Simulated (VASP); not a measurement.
# LiSi (Fd-3m) in VASP: a series of runs, part 2 of 2

VASP 6.6.1. Earlier steps stand in the parts before.

### 4 Equation of state, r2SCAN, 14.75 Å³/atom (volume scaled by 0.98)

The input, INCAR:

```
PREC     = Accurate       # precision mode
ENCUT    = 520            # plane-wave cutoff, eV
EDIFF    = 1E-7           # SCF threshold, eV
ISMEAR   = -1             # smearing method
SIGMA    = 0.05           # smearing width, eV
LREAL    = F              # projectors in reciprocal space
LASPH    = T              # aspherical terms in the spheres
NELM     = 60             # most SCF steps
ALGO     = Normal         # electronic algorithm
ISIF     = 2              # what is computed and relaxed
LWAVE    = F              # write WAVECAR
LCHARG   = F              # write CHGCAR
METAGGA  = R2SCAN         # meta-GGA
LMIXTAU  = T
```

The input, KPOINTS:

```
Automatic mesh
0
Gamma
  7 7 7
```

The input, POSCAR:

```
LiSi
1.0
    0.0000000000      3.0897278273      3.0897278273
    3.0897278273      0.0000000000      3.0897278273
    3.0897278273      3.0897278273      0.0000000000
Si Li
2 2
Direct
    0.5000000000      0.5000000000      0.5000000000
    0.7500000000      0.7500000000      0.7500000000
    0.2500000000      0.2500000000      0.2500000000
    0.0000000000      0.0000000000      0.0000000000
```

Started as:

```bash
$ cat potpaw_PBE.64/Si/POTCAR potpaw_PBE.64/Li_sv/POTCAR > POTCAR
$ mpirun -np 1 vasp_std > vasp.out
```

It took 55 s on 1 thread of Intel Xeon 6975P-C (Granite Rapids), shared host; peak memory 0.19 GiB.

Results (log left out):

```yaml
Free_energy: -21.7555 eV
Band_gap_on_the_k_mesh: none (metal or under the smearing width)
```

Caveat: the cutoff is under 1.25 times the usual one of these potentials, so pressure, stress and relaxed cells hold a basis-set (Pulay) error; the PAW data sets were made with another functional, which shifts forces and pressure a little.

### 5 Equation of state, r2SCAN, 15.35 Å³/atom (volume scaled by 1.02)

The input, INCAR:

```
PREC = Accurate
ENCUT = 520
EDIFF = 1E-6
ISMEAR = -1
SIGMA = 0.05
LREAL = F
LASPH = T
NELM = 60
ALGO = Normal
ISIF = 2
LWAVE = F
LCHARG = F
METAGGA = R2SCAN
LMIXTAU = T
```

The input, KPOINTS:

```
regular mesh
0
Gamma
  7 7 7
```

The input, POSCAR:

```
LiSi
1.0
    0.0000000000      3.1312056335      3.1312056335
    3.1312056335      0.0000000000      3.1312056335
    3.1312056335      3.1312056335      0.0000000000
Si Li
2 2
Direct
    0.5000000000      0.5000000000      0.5000000000
    0.7500000000      0.7500000000      0.7500000000
    0.2500000000      0.2500000000      0.2500000000
    0.0000000000      0.0000000000      0.0000000000
```

Started as:

```bash
$ cat potpaw_PBE.64/Si/POTCAR potpaw_PBE.64/Li_sv/POTCAR > POTCAR
$ mpirun -np 1 vasp_std > vasp.out
```

Run time: 82 s. Hardware: 1 thread of Intel Xeon 6975P-C (Granite Rapids), shared host; peak memory 0.21 GiB.

Results (log left out):

```yaml
Free_energy: -21.7424 eV
Band_gap_on_the_k_mesh: none (metal or under the smearing width)
```

Caveat: the cutoff is under 1.25 times the usual one of these potentials, so pressure, stress and relaxed cells hold a basis-set (Pulay) error; the PAW data sets were made with another functional, which shifts forces and pressure a little.

### 6 Equation of state, r2SCAN, 15.65 Å³/atom (volume scaled by 1.04)

The input, INCAR:

```
SYSTEM = LiSi
PREC     = Accurate       ! precision mode
ENCUT    = 520            ! plane-wave cutoff, eV
EDIFF    = 1E-6           ! SCF threshold, eV
ISMEAR   = -1             ! smearing method
SIGMA    = 0.05           ! smearing width, eV
LREAL    = .False.        ! projectors in reciprocal space
LASPH    = .True.         ! aspherical terms in the spheres
NELM     = 80             ! most SCF steps
ALGO     = Normal         ! electronic algorithm
ISIF     = 2              ! what is computed and relaxed
LWAVE    = .False.        ! write WAVECAR
LCHARG   = .False.        ! write CHGCAR
METAGGA  = R2SCAN         ! meta-GGA
LMIXTAU  = .True.
```

The input, KPOINTS:

```
regular mesh
0
Gamma
  7 7 7
  0 0 0
```

The input, POSCAR:

```
LiSi
1.0
    0.0000000000      3.1515387073      3.1515387073
    3.1515387073      0.0000000000      3.1515387073
    3.1515387073      3.1515387073      0.0000000000
Si Li
2 2
Direct
    0.5000000000      0.5000000000      0.5000000000
    0.7500000000      0.7500000000      0.7500000000
    0.2500000000      0.2500000000      0.2500000000
    0.0000000000      0.0000000000      0.0000000000
```

Potentials or basis: VASP PAW PBE potentials, release 64 (Si, Li_sv).

Started as:

```bash
$ cat potpaw_PBE.64/Si/POTCAR potpaw_PBE.64/Li_sv/POTCAR > POTCAR
$ mpirun -np 1 vasp_std > vasp.out
```

Run time: 70 s. Hardware: 1 thread of Intel Xeon 6975P-C (Granite Rapids), shared host; peak memory 0.2 GiB.

It converged, with:

```
Free energy            : -21.7306 eV
Band gap on the k mesh : none (metal or under the smearing width)
```

Caveat: the cutoff is under 1.25 times the usual one of these potentials, so pressure, stress and relaxed cells hold a basis-set (Pulay) error; the PAW data sets were made with another functional, which shifts forces and pressure a little.

### 7 Equation of state, r2SCAN, 15.95 Å³/atom (volume scaled by 1.06)

The input, INCAR:

```
PREC = Accurate
ENCUT = 520
EDIFF = 1E-7
ISMEAR = -1
SIGMA = 0.05
LREAL = False
LASPH = True
NELM = 60
ALGO = Normal
ISIF = 2
LWAVE = False
LCHARG = False
METAGGA = R2SCAN
LMIXTAU = True
```

The input, KPOINTS:

```
regular mesh
0
Gamma
  7 7 7
```

The input, POSCAR:

```
LiSi
1.0
    0.0000000000      3.1716127435      3.1716127435
    3.1716127435      0.0000000000      3.1716127435
    3.1716127435      3.1716127435      0.0000000000
Si Li
2 2
Direct
    0.5000000000      0.5000000000      0.5000000000
    0.7500000000      0.7500000000      0.7500000000
    0.2500000000      0.2500000000      0.2500000000
    0.0000000000      0.0000000000      0.0000000000
```

Started as:

```bash
$ cat potpaw_PBE.64/Si/POTCAR potpaw_PBE.64/Li_sv/POTCAR > POTCAR
$ mpirun -np 1 vasp_std > vasp.out
```

Wall time 99 s (1 thread of Intel Xeon 6975P-C (Granite Rapids), shared host); peak memory 0.22 GiB.

It converged, with:

* Free energy: -21.7141 eV
* Band gap on the k mesh: none (metal or under the smearing width)

Caveat: the cutoff is under 1.25 times the usual one of these potentials, so pressure, stress and relaxed cells hold a basis-set (Pulay) error; the PAW data sets were made with another functional, which shifts forces and pressure a little.

### 8 Phonons, r2SCAN

The input, POSCAR:

```
LiSi
1.0
    0.0000000000      3.1106050000      3.1106050000
    3.1106050000      0.0000000000      3.1106050000
    3.1106050000      3.1106050000      0.0000000000
Si Li
2 2
Direct
    0.5000000000      0.5000000000      0.5000000000
    0.7500000000      0.7500000000      0.7500000000
    0.2500000000      0.2500000000      0.2500000000
    0.0000000000      0.0000000000      0.0000000000
```

The input, INCAR.step1:

```
  PREC = Accurate
  ENCUT = 600
  EDIFF = 1E-8
  ISMEAR = 0
  SIGMA = 0.05
  LREAL = F
  LASPH = T
  NELM = 60
  ALGO = Normal
  ISIF = 3
  LWAVE = F
  LCHARG = F
  METAGGA = R2SCAN
  LMIXTAU = T
  IBRION = 2
  NSW = 40
  EDIFFG = -0.002
```

The input, INCAR.step2:

```
  PREC = Accurate
  ENCUT = 600
  EDIFF = 1E-8
  ISMEAR = 0
  SIGMA = 0.05
  LREAL = F
  LASPH = T
  NELM = 60
  ALGO = Normal
  ISIF = 2
  LWAVE = F
  LCHARG = F
  METAGGA = R2SCAN
  LMIXTAU = T
  IBRION = 6
  NFREE = 2
  POTIM = 0.015
  NSW = 1
```

The input, KPOINTS:

```
Automatic mesh
0
Gamma
  5 5 5
```

Potentials or basis: VASP PAW PBE potentials, release 64 (Si, Li_sv).

Started as:

```bash
$ cat potpaw_PBE.64/Si/POTCAR potpaw_PBE.64/Li_sv/POTCAR > POTCAR
$ cp INCAR.step1 INCAR
$ mpirun -np 1 vasp_std > vasp.out
$ cp CONTCAR POSCAR
$ cp INCAR.step2 INCAR
$ mpirun -np 1 vasp_std > vasp.out
```

OUTCAR:

```text
PREC = Accurate
   ENCUT = 600
   EDIFF = 1E-8
   ISMEAR = 0
   LREAL = F
   LASPH = T
   NELM = 60
   ISIF = 2
   METAGGA = R2SCAN
   IBRION = 6
   NFREE = 2
   POTIM = 0.015
   NSW = 1

 ion  position               nearest neighbor table
   1  0.500  0.500  0.500-   3 2.64   3 2.64   3 2.64   2 2.64   3 2.64   2 2.64   2 2.64   2 2.64

   2  0.750  0.750  0.750-   1 2.64   1 2.64   1 2.64   1 2.64   4 2.64   4 2.64   4 2.64   4 2.64

   3  0.250  0.250  0.250-   1 2.64   1 2.64   1 2.64   1 2.64
[... 733 lines left out ...]
  --------------------------------------------------------------------------------
  x     0.00000     0.00000     0.00000     0.00000     0.79701     0.00000
  y     0.00000     0.00000     0.00000     0.00000     0.00000     0.79701
  z     0.00000     0.00000     0.00000     0.79701     0.00000     0.00000

 Eigenvectors and eigenvalues of the dynamical matrix
 ----------------------------------------------------

   1 f  =   12.564764 THz    78.946741 2PiTHz  419.115414 cm-1    51.963665 meV
             X         Y         Z           dx          dy          dz
      3.043740  3.043740  3.043740    -0.130911   -0.178497    0.000000
      4.565609  4.565609  4.565609     0.130911    0.178497   -0.000000
      1.521870  1.521870  1.521870     0.397166    0.541535    0.000000
      0.000000  0.000000  0.000000    -0.397166   -0.541535    0.000000
[... 71 lines left out ...]
  12 f/i=    0.700061 THz     4.398611 2PiTHz   23.351511 cm-1     2.895217 meV
             X         Y         Z           dx          dy          dz
      3.043740  3.043740  3.043740     0.464769    0.478996   -0.074524
      4.565609  4.565609  4.565609    -0.464769   -0.478996    0.074524
      1.521870  1.521870  1.521870     0.153194    0.157884   -0.024564
      0.000000  0.000000  0.000000    -0.153194   -0.157884    0.024564

 ELASTIC MODULI CONTR FROM IONIC RELAXATION (kBar)
 Direction    XX          YY          ZZ          XY          YZ          ZX
 --------------------------------------------------------------------------------
 XX          -0.0000      0.0000      0.0000     -0.0000      0.0000     -0.0000
 YY           0.0000     -0.0000      0.0000     -0.0000     -0.0000      0.0000
 ZZ           0.0000      0.0000     -0.0000      0.0000     -0.0000     -0.0000
 XY          -0.0000     -0.0000      0.0000   -211.5793      0.0000      0.0000
 YZ           0.0000     -0.0000     -0.0000      0.0000   -211.5793     -0.0000
 ZX          -0.0000      0.0000     -0.0000      0.0000     -0.0000   -211.5793
 --------------------------------------------------------------------------------
```

Wall time 6.5 min (1 thread of Intel Xeon 6975P-C (Granite Rapids), shared host); peak memory 0.22 GiB.

What came out:

| Quantity | Value |
| --- | --- |
| Relaxed volume | 14.10 Å³/atom |
| Relaxed cell | a = 4.304 Å, b = 4.304 Å, c = 4.304 Å, α = 60.00°, β = 60.00°, γ = 60.00° |
| Space group after relaxing (to 0.05 Å) | Fd-3m (No. 227) |
| Highest phonon frequency at Γ, LO-TO splitting left out | 419 cm⁻¹ |
| Most unstable mode | 23i cm⁻¹ |

The path:
```
step  energy change (eV)  largest force (eV/Å)  pressure (GPa)  volume (Å³)
   1              0.0000                0.0000           -2.90        60.20
   2             -0.0286                0.0000           -1.28        57.86
   3             -0.0333                0.0000            0.21        56.16
   4             -0.0336                0.0000           -0.02        56.40
```

Final structure:
```
Si Li
1.0
     0.00000    3.04374    3.04374
     3.04374    0.00000    3.04374
     3.04374    3.04374    0.00000
Si Li
2 2
Direct
  0.50000 0.50000 0.50000
  0.75000 0.75000 0.75000
  0.25000 0.25000 0.25000
  0.00000 0.00000 0.00000
```

Phonon frequencies in cm⁻¹ (negative: imaginary):
| q point | frequencies |
| --- | --- |
| (0.000, 0.000, 0.000) | -23 -23 -23 -6 -6 -6 318 318 318 419 419 419 |

Caveat: the cutoff is under 1.25 times the usual one of these potentials, so pressure, stress and relaxed cells hold a basis-set (Pulay) error; some modes are imaginary; the PAW data sets were made with another functional, which shifts forces and pressure a little.

### 9 Equation of state, r2SCAN

Potentials or basis: VASP PAW PBE potentials, release 64 (Si, Li_sv).

No new run: the results of the series are fitted here.

Results:

```
Equilibrium volume : 14.70 Å³/atom (rough: see the caveat)
Bulk modulus       : 40 GPa (rough)
```

Energy against volume, from the lowest point:
```csv
volume (Å³/atom),energy (meV/atom)
14.146,3.06
14.447,0.71
14.748,0.00
15.049,1.38
15.350,3.26
15.651,6.22
15.952,10.36
```

Caveat: the cutoff is under 1.25 times the usual one of these potentials, so pressure, stress and relaxed cells hold a basis-set (Pulay) error; the fit is doubtful: noisy points or a state that changes with volume; the PAW data sets were made with another functional, which shifts forces and pressure a little.

### 10 For comparison

An earlier run on the cell as given: functional PBE; potentials or basis VASP PAW PBE potentials, release 64 (Si, Li_sv); cutoff 520 eV; k mesh 7 × 7 × 7; occupations fermi-dirac, width 0.05 eV; no spin polarisation.

* Band gap on the k mesh: none (metal or under the smearing width)
